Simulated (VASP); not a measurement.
# CaF2 (Fluorite): exact exchange and RPA correlation, part 5 of 7

How do cheaper functionals compare with the RPA for CaF2 (Fluorite), and at what cost? The scan starts from a database cell, scaled to the smallest volume of the series. The cell is of the fluorite type, one of the forms listed for this formula. The start is a cell from a database of measured crystal structures.

VASP 6.6.1, plane waves and PAW; the level of theory is named at each step.

So far. Step 21 (Orbitals for comparison: HSE06, volume ratio 1): The run ends at a pressure of 1.86 GPa. Step 22 (Comparison: HSE06, volume ratio 1): Its energy is -8.8503 eV an atom, on a zero of its own.

### Step 23. Orbitals, volume ratio 1.03

This step: PBE; plane waves and PAW (Ca_sv_GW, F_GW) (VASP 6.6.1).

The same chain follows at a volume ratio of 1.03.

INCAR reads:

```
SYSTEM = CaF2
PREC = Accurate
ENCUT = 660
EDIFF = 1E-08
NELM = 100
ISMEAR = 0
SIGMA = 0.05
LREAL = .FALSE.
ALGO = Normal
GGA = PE
NBANDS = 18
LORBIT = 11
LWAVE = .TRUE.
LCHARG = .FALSE.
KPAR = 8
```

POSCAR reads:

```
CaF2
1.0
    0.0000000000      2.7580413626      2.7580413626
    2.7580413626      0.0000000000      2.7580413626
    2.7580413626      2.7580413626      0.0000000000
Ca F
1 2
Direct
    0.0000000000      0.0000000000      0.0000000000
    0.7500000000      0.7500000000      0.7500000000
    0.2500000000      0.2500000000      0.2500000000
```

KPOINTS reads:

```
Automatic mesh
0
Gamma
4 4 4
0 0 0
```

The projector-augmented-wave data sets are Ca_sv_GW and F_GW (PBE family, release 64).

Started as:

```console
> mpirun -np 8 vasp_std
```

The log of the run:

```text
[... set-up lines as in an earlier step ...]
 entering main loop
       N       E                     dE             d eps       ncg     rms          rms(c)
DAV:   1     0.356247254742E+03    0.35625E+03   -0.13993E+04   288   0.160E+03
DAV:   2     0.363167646987E+01   -0.35262E+03   -0.33849E+03   394   0.501E+02
DAV:   3    -0.251594172246E+02   -0.28791E+02   -0.28591E+02   438   0.173E+02
DAV:   4    -0.256205090604E+02   -0.46109E+00   -0.46052E+00   456   0.234E+01
[...]
DAV:  14    -0.223076068259E+02   -0.72032E-07   -0.50294E-07   336   0.673E-03    0.160E-03
DAV:  15    -0.223076068503E+02   -0.24357E-07   -0.24569E-08   350   0.160E-03    0.454E-04
DAV:  16    -0.223076068533E+02   -0.29918E-08   -0.17224E-09   262   0.554E-04
   1 F= -.22307607E+02 E0= -.22307607E+02  d E =-.170431E-18
 writing wavefunctions
```

Run time: 4.4 s. Hardware: 8 MPI ranks of Intel Xeon 6975P-C (Granite Rapids), shared host; peak memory 1.7 GiB.

From OUTCAR (step 23):

```text
  Total       -0.1517614     -0.1517614     -0.1517614     -0.0000000      0.0000000     -0.0000000
  in kB       -5.7948151     -5.7948151     -5.7948151     -0.0000000      0.0000000     -0.0000000
  external PRESSURE =      -5.7948151 kB  Pullay stress =       0.0000000 kB

 POSITION                                       TOTAL-FORCE (eV/Angst)
 -----------------------------------------------------------------------------------
      0.00000      0.00000      0.00000         0.000000     -0.000000     -0.000000
      4.13706      4.13706      4.13706        -0.000000      0.000000      0.000000
      1.37902      1.37902      1.37902         0.000000     -0.000000     -0.000000
 -----------------------------------------------------------------------------------
    total drift:                                0.000000      0.000000      0.000000

  FREE ENERGIE OF THE ION-ELECTRON SYSTEM (eV)
  ---------------------------------------------------
  free  energy   TOTEN  =       -22.3076068533 eV

  energy  without entropy=      -22.3076068533  energy(sigma->0) =      -22.30760685

[... 1 part as in an earlier step ...]

[... 2 further parts left out ...]
[key lines of the parts left out:]
E-fermi :   1.0876
```

The run ends at a pressure of -0.58 GPa.

### Step 24. Exact exchange, volume ratio 1.03

This step: Hartree-Fock energy on PBE orbitals; plane waves and PAW (Ca_sv_GW, F_GW) (VASP 6.6.1).

Exact exchange at this point.

INCAR reads:

```
SYSTEM = CaF2
PREC = Accurate
ENCUT = 660
ISMEAR = 0
SIGMA = 0.05
LREAL = .FALSE.
GGA = PE
NBANDS = 18
ALGO = Eigenval
NELM = 1
LHFCALC = .TRUE.
AEXX = 1
ALDAC = 0
AGGAC = 0
PRECFOCK = Normal
LWAVE = .FALSE.
LCHARG = .FALSE.
```

POSCAR is that of step 23.

KPOINTS is that of step 23.

The WAVECAR or CHGCAR of an earlier step is read.

Started as:

```console
> mpirun -np 8 vasp_std
```

The log of the run:

```text
[... set-up lines as in an earlier step ...]
 entering main loop
       N       E                     dE             d eps       ncg     rms          rms(c)
EIG:   1    -0.419415086614E+02   -0.41942E+02    0.00000E+00     0   0.000E+00
   1 F= -.41941509E+02 E0= -.41941509E+02  d E =-.605620E-21
```

It took 22 s on 8 MPI ranks; peak memory 1.1 GiB.

Parts of OUTCAR (step 24):

```text
 POSITION                                       TOTAL-FORCE (eV/Angst)
 -----------------------------------------------------------------------------------
      0.00000      0.00000      0.00000         0.000000      0.000000      0.000000
      4.13706      4.13706      4.13706        -0.000000     -0.000000     -0.000000
      1.37902      1.37902      1.37902        -0.000000      0.000000      0.000000
 -----------------------------------------------------------------------------------
    total drift:                                0.000000      0.000000      0.000000

  FREE ENERGIE OF THE ION-ELECTRON SYSTEM (eV)
  ---------------------------------------------------
  free  energy   TOTEN  =       -41.9415086614 eV

  energy  without entropy=      -41.9415086614  energy(sigma->0) =      -41.94150866

[... 2 parts as in an earlier step ...]

[... 1 further part left out ...]
[key lines of the parts left out:]
E-fermi :   1.1101
```

The Hartree-Fock energy on these orbitals is -13.9805 eV an atom.

### Step 25. Empty bands, volume ratio 1.03

This step: PBE; plane waves and PAW (Ca_sv_GW, F_GW) (VASP 6.6.1).

The empty bands are made again, for the run that follows.

INCAR reads:

```
SYSTEM = CaF2
PREC = Accurate
ENCUT = 660
ISMEAR = 0
SIGMA = 0.05
LREAL = .FALSE.
GGA = PE
NBANDS = 1632
ALGO = Exact
NELM = 1
LWAVE = .TRUE.
LCHARG = .FALSE.
LOPTICS = .TRUE.
NEDOS = 1000
CSHIFT = 0.1
```

POSCAR is that of step 24.

KPOINTS is that of step 24.

Started as:

```console
> mpirun -np 8 vasp_std
```

The log of the run:

```text
[banner, memory and clock lines left out]
running    8 mpi-ranks, on    1 nodes
[...]
[... a notice as in an earlier step ...]

 LDA part: xc-table for (Slater+PW92), standard interpolation
 found WAVECAR, reading the header
  number of bands has changed, file:    18 present:  1632
  trying to continue reading WAVECAR, but it might fail
 POSCAR, INCAR and KPOINTS ok, starting setup
[...]
reading WAVECAR
 random initialization beyond band           18
 the WAVECAR file was read successfully
 initial charge from wavefunction
 entering main loop
       N       E                     dE             d eps       ncg     rms          rms(c)
DIA:   1    -0.223076068506E+02   -0.22308E+02    0.00000E+00     0   0.000E+00
   1 F= -.22307607E+02 E0= -.22307607E+02  d E =-.843169E-30
 writing wavefunctions
 optical routines
 imaginary and real dielectric function
 recalculating local potential from charge density
 direction            1
 direction            2
 direction            3
```

It took 15 s on 8 MPI ranks; peak memory 1.9 GiB; 1.9 min of CPU time.

From OUTCAR (step 25):

```text
  Total       -0.1515829     -0.1515829     -0.1515829      0.0000000     -0.0000000     -0.0000000
  in kB       -5.7879975     -5.7879975     -5.7879975      0.0000000     -0.0000000     -0.0000000
  external PRESSURE =      -5.7879975 kB  Pullay stress =       0.0000000 kB

 POSITION                                       TOTAL-FORCE (eV/Angst)
 -----------------------------------------------------------------------------------
      0.00000      0.00000      0.00000         0.000000      0.000000      0.000000
      4.13706      4.13706      4.13706        -0.000000     -0.000000     -0.000000
      1.37902      1.37902      1.37902         0.000000      0.000000      0.000000
 -----------------------------------------------------------------------------------
    total drift:                                0.000000      0.000000      0.000000

  FREE ENERGIE OF THE ION-ELECTRON SYSTEM (eV)
  ---------------------------------------------------
  free  energy   TOTEN  =       -22.3076068506 eV

  energy  without entropy=      -22.3076068506  energy(sigma->0) =      -22.30760685

[... 1 part as in an earlier step ...]

[... 2 further parts left out ...]
[key lines of the parts left out:]
E-fermi :   1.1808
```

WAVECAR now holds 1632 bands for 24 electrons.

### Step 26. RPA correlation, volume ratio 1.03

This step: RPA correlation on PBE orbitals; plane waves and PAW (Ca_sv_GW, F_GW) (VASP 6.6.1).

RPA correlation at this point.

INCAR reads:

```
SYSTEM = CaF2
PREC = Accurate
ENCUT = 660
ISMEAR = 0
SIGMA = 0.05
LREAL = .FALSE.
GGA = PE
NBANDS = 1632
ALGO = ACFDT
ENCUTGW = 200
NOMEGA = 12
PRECFOCK = Fast
LWAVE = .FALSE.
LCHARG = .FALSE.
```

POSCAR is that of step 25.

KPOINTS is that of step 25.

Started as:

```console
> mpirun -np 8 vasp_std
```

The log of the run:

```text
[banner, memory and clock lines left out]
running    8 mpi-ranks, on    1 nodes
[...]
[... a notice as in an earlier step ...]

 LDA part: xc-table for (Slater+PW92), standard interpolation
 found WAVECAR, reading the header
 POSCAR, INCAR and KPOINTS ok, starting setup
[...]
reading WAVECAR
 the WAVECAR file was read successfully
 initial charge from wavefunction
 available memory per node:     34.09 GB, setting MAXMEM to     34906

 The Fermi energy was updated, please check that it is located mid-gap
 values below the HOMO (VB) or above the LUMO (CB) will cause erroneous energies
 E-fermi :   4.3429

 the WAVEDER file was read successfully
 set NWRITE>2 for more details about minimax calculation
 number of imaginary grid points requested:      12
 number of distinct grids requested:  1
 quadrature errors minimized for energies in [ 0.712E+01, 0.691E+03 ]
 bosonic grid (T=0, re) determined with error: 0.1166E-08
 bosonic grid (re): 0.1166E-08
[...]
NQ=   2    0.2500    0.0000    0.0000,
|.........|.........|.........|.........
 performed      29756000 updates of chi_q(r,r)
 total number of BLAS operations      18469.17 Gflops
NQ=   3    0.5000    0.0000    0.0000,
|.........|.........|.........|.........
 performed      44634000 updates of chi_q(r,r)
 total number of BLAS operations      26891.21 Gflops
NQ=   4    0.2500    0.2500    0.0000,
|.........|.........|.........|.........
 performed      59512000 updates of chi_q(r,r)
 total number of BLAS operations      36901.57 Gflops
NQ=   5    0.5000    0.2500    0.0000,
|.........|.........|.........|.........
 performed      74390000 updates of chi_q(r,r)
 total number of BLAS operations      45260.40 Gflops
NQ=   6   -0.2500    0.2500    0.0000,
|.........|.........|.........|.........
 performed      89268000 updates of chi_q(r,r)
 total number of BLAS operations      53556.26 Gflops
NQ=   7    0.5000    0.5000    0.0000,
|.........|.........|.........|.........
 performed     104146000 updates of chi_q(r,r)
 total number of BLAS operations      61235.55 Gflops
NQ=   8   -0.2500    0.5000    0.2500,
|.........|.........|.........|.........
 performed     119024000 updates of chi_q(r,r)
 total number of BLAS operations      69531.41 Gflops
 entering main loop
```

The job ended after 4.9 min (8 MPI ranks; peak memory 4.4 GiB; 39 min of CPU time).

From OUTCAR (step 26):

```text
      cutoff energy     smooth cutoff   RPA   correlation   Hartree contr. to MP2
---------------------------------------------------------------------------------
            200.000           160.000      -26.1847618493      -38.9010243581
            190.476           152.381      -25.6498355476      -38.1583973176
            181.406           145.125      -25.1036744827      -37.3895975033
            172.768           138.214      -24.5450540602      -36.5921400911
            164.541           131.632      -23.9669195743      -35.7563187001
            156.705           125.364      -23.3838527636      -34.9027152439
            149.243           119.394      -22.7876256199      -34.0191583121
            142.136           113.709      -22.1770507056      -33.1045085973
  linear regression

[... 2 parts as in an earlier step ...]

[... 2 further parts left out ...]
[key lines of the parts left out:]
E-fermi :   4.3429
```

Extrapolated by the program to an infinite response cutoff, the correlation energy is -10.689 eV an atom, +5 meV against the point before. With exact exchange the total is -24.6690 eV an atom.

### Step 27. Comparison: r2SCAN, volume ratio 1.03

This step: r2SCAN; plane waves and PAW (Ca_sv_GW, F_GW) (VASP 6.6.1).

The comparison at this point.

INCAR reads:

```
SYSTEM = CaF2
PREC = Accurate
ENCUT = 660
EDIFF = 1E-06
NELM = 100
ISMEAR = 0
SIGMA = 0.05
LREAL = .FALSE.
ALGO = Normal
METAGGA = R2SCAN
LASPH = .TRUE.
NBANDS = 18
LWAVE = .FALSE.
LCHARG = .FALSE.
KPAR = 8
```

POSCAR is that of step 26.

KPOINTS is that of step 26.

Started as:

```console
> mpirun -np 8 vasp_std
```

The log of the run:

```text
[... set-up lines as in an earlier step ...]
 entering main loop
       N       E                     dE             d eps       ncg     rms          rms(c)
DAV:   1     0.343445854749E+03    0.34345E+03   -0.14237E+04   288   0.163E+03
DAV:   2    -0.179176625133E+02   -0.36136E+03   -0.34748E+03   418   0.523E+02
DAV:   3    -0.439565776691E+02   -0.26039E+02   -0.25878E+02   454   0.175E+02
DAV:   4    -0.442139224142E+02   -0.25734E+00   -0.25692E+00   448   0.186E+01
[...]
DAV:  17    -0.309218587181E+02    0.14812E-04   -0.30929E-05   476   0.468E-02    0.277E-02
DAV:  18    -0.309218548599E+02    0.38582E-05   -0.91168E-06   462   0.240E-02    0.114E-02
DAV:  19    -0.309218539258E+02    0.93406E-06   -0.43484E-06   340   0.170E-02
   1 F= -.30921854E+02 E0= -.30921854E+02  d E =-.163508E-11
```

Wall time 15 s (8 MPI ranks); peak memory 1.8 GiB.

Parts of OUTCAR (step 27):

```text
  Total       -0.9869681     -0.9869681     -0.9869681     -0.0000000      0.0000000     -0.0000000
  in kB      -37.6861138    -37.6861138    -37.6861138     -0.0000000      0.0000000     -0.0000000
  external PRESSURE =     -37.6861138 kB  Pullay stress =       0.0000000 kB

 POSITION                                       TOTAL-FORCE (eV/Angst)
 -----------------------------------------------------------------------------------
      0.00000      0.00000      0.00000        -0.000000     -0.000000     -0.000000
      4.13706      4.13706      4.13706         0.000000      0.000000      0.000000
      1.37902      1.37902      1.37902        -0.000000     -0.000000     -0.000000
 -----------------------------------------------------------------------------------
    total drift:                                0.000000      0.000000      0.000000

  FREE ENERGIE OF THE ION-ELECTRON SYSTEM (eV)
  ---------------------------------------------------
  free  energy   TOTEN  =       -30.9218539258 eV

  energy  without entropy=      -30.9218539258  energy(sigma->0) =      -30.92185393

[... 2 parts as in an earlier step ...]

[... 1 further part left out ...]
[key lines of the parts left out:]
E-fermi :   0.4348
```

Its energy is -10.3073 eV an atom, on a zero of its own.

### Step 28. Orbitals for comparison: HSE06, volume ratio 1.03

This step: PBE; plane waves and PAW (Ca_sv_GW, F_GW) (VASP 6.6.1).

Starting orbitals, as before.

INCAR reads:

```
SYSTEM = CaF2
PREC = Accurate
ENCUT = 660
EDIFF = 1E-05
NELM = 100
ISMEAR = 0
SIGMA = 0.05
LREAL = .FALSE.
ALGO = Normal
GGA = PE
NBANDS = 18
LORBIT = 11
LWAVE = .TRUE.
LCHARG = .FALSE.
KPAR = 8
```

POSCAR is that of step 27.

KPOINTS is that of step 27.

Started as:

```console
> mpirun -np 8 vasp_std
```

The log of the run:

```text
[... set-up lines as in an earlier step ...]
 entering main loop
       N       E                     dE             d eps       ncg     rms          rms(c)
[... 11 cycles as in an earlier step ...]
DAV:  12    -0.223076048994E+02   -0.52251E-05   -0.18618E-05   294   0.428E-02
   1 F= -.22307605E+02 E0= -.22307605E+02  d E =-.240645E-18
 writing wavefunctions
```

Elapsed: 3.8 s, on 8 MPI ranks; peak memory 1.6 GiB.

Parts of OUTCAR (step 28):

```text
  Total       -0.1353705     -0.1353705     -0.1353705     -0.0000000     -0.0000000      0.0000000
  in kB       -5.1689487     -5.1689487     -5.1689487     -0.0000000     -0.0000000      0.0000000
  external PRESSURE =      -5.1689487 kB  Pullay stress =       0.0000000 kB

 POSITION                                       TOTAL-FORCE (eV/Angst)
 -----------------------------------------------------------------------------------
      0.00000      0.00000      0.00000        -0.000000      0.000000     -0.000000
      4.13706      4.13706      4.13706        -0.000000     -0.000000     -0.000000
      1.37902      1.37902      1.37902         0.000000      0.000000      0.000000
 -----------------------------------------------------------------------------------
    total drift:                                0.000000      0.000000      0.000000

  FREE ENERGIE OF THE ION-ELECTRON SYSTEM (eV)
  ---------------------------------------------------
  free  energy   TOTEN  =       -22.3076048994 eV

  energy  without entropy=      -22.3076048994  energy(sigma->0) =      -22.30760490

[... 2 parts as in an earlier step ...]

[... 1 further part left out ...]
[key lines of the parts left out:]
E-fermi :   1.0855
```

The run ends at a pressure of -0.52 GPa.

### Step 29. Comparison: HSE06, volume ratio 1.03

This step: HSE06; plane waves and PAW (Ca_sv_GW, F_GW) (VASP 6.6.1).

The comparison at this point.

INCAR reads:

```
SYSTEM = CaF2
PREC = Accurate
ENCUT = 660
EDIFF = 1E-06
NELM = 100
ISMEAR = 0
SIGMA = 0.05
LREAL = .FALSE.
ALGO = Normal
LHFCALC = .TRUE.
AEXX = 0.25
GGA = PE
HFSCREEN = 0.2
LASPH = .TRUE.
NBANDS = 18
PRECFOCK = Fast
LWAVE = .FALSE.
LCHARG = .FALSE.
KPAR = 8
```

POSCAR is that of step 28.

KPOINTS is that of step 28.

The run starts from files that an earlier step left in the folder.

Started as:

```console
> mpirun -np 8 vasp_std
```

The log of the run:

```text
[... set-up lines as in an earlier step ...]
 entering main loop
       N       E                     dE             d eps       ncg     rms          rms(c)
DAV:   1    -0.265541963076E+02   -0.26554E+02   -0.52624E-01   440   0.116E+01    0.148E+00
DAV:   2    -0.265458260239E+02    0.83703E-02   -0.29193E-02   394   0.189E+00    0.594E-01
DAV:   3    -0.265439558197E+02    0.18702E-02   -0.10995E-02   418   0.902E-01    0.328E-01
DAV:   4    -0.265435654882E+02    0.39033E-03   -0.57033E-04   460   0.263E-01    0.207E-01
[...]
DAV:   8    -0.265432736153E+02    0.51383E-05   -0.32277E-06   380   0.210E-02    0.207E-02
DAV:   9    -0.265432723977E+02    0.12175E-05   -0.12531E-06   332   0.145E-02    0.119E-02
DAV:  10    -0.265432722102E+02    0.18749E-06   -0.45840E-07   256   0.115E-02
   1 F= -.26543272E+02 E0= -.26543272E+02  d E =-.617740E-28
```

Run time: 35 s. Hardware: 8 MPI ranks; peak memory 2.3 GiB; 4.6 min of CPU time.

Parts of OUTCAR (step 29):

```text
 POSITION                                       TOTAL-FORCE (eV/Angst)
 -----------------------------------------------------------------------------------
      0.00000      0.00000      0.00000         0.000000      0.000000     -0.000000
      4.13706      4.13706      4.13706         0.000000      0.000000      0.000000
      1.37902      1.37902      1.37902        -0.000000     -0.000000     -0.000000
 -----------------------------------------------------------------------------------
    total drift:                                0.000001      0.000001      0.000004

  FREE ENERGIE OF THE ION-ELECTRON SYSTEM (eV)
  ---------------------------------------------------
  free  energy   TOTEN  =       -26.5432722102 eV

  energy  without entropy=      -26.5432722102  energy(sigma->0) =      -26.54327221

[... 2 parts as in an earlier step ...]

[... 1 further part left out ...]
[key lines of the parts left out:]
E-fermi :  -0.4505
```

Its energy is -8.8478 eV an atom, on a zero of its own.

[end of part 5 of 7]

[Lines on the potential files, build, host, timing and source positions are cut from VASP's logs without a mark.]

[Logs are printed without paths, hosts, clocks, repeated set-up lines and the standing remarks that a program may print on its own settings, such as how far it seeks lower states.]

[Hosts, paths, dates, database ids (printed as entryN), source tags and the programs' standing remarks are cut or masked in the printed files.]

[Pressures printed for these runs are not shown converged in the cutoff: they can be off by several GPa and have the wrong sign.]
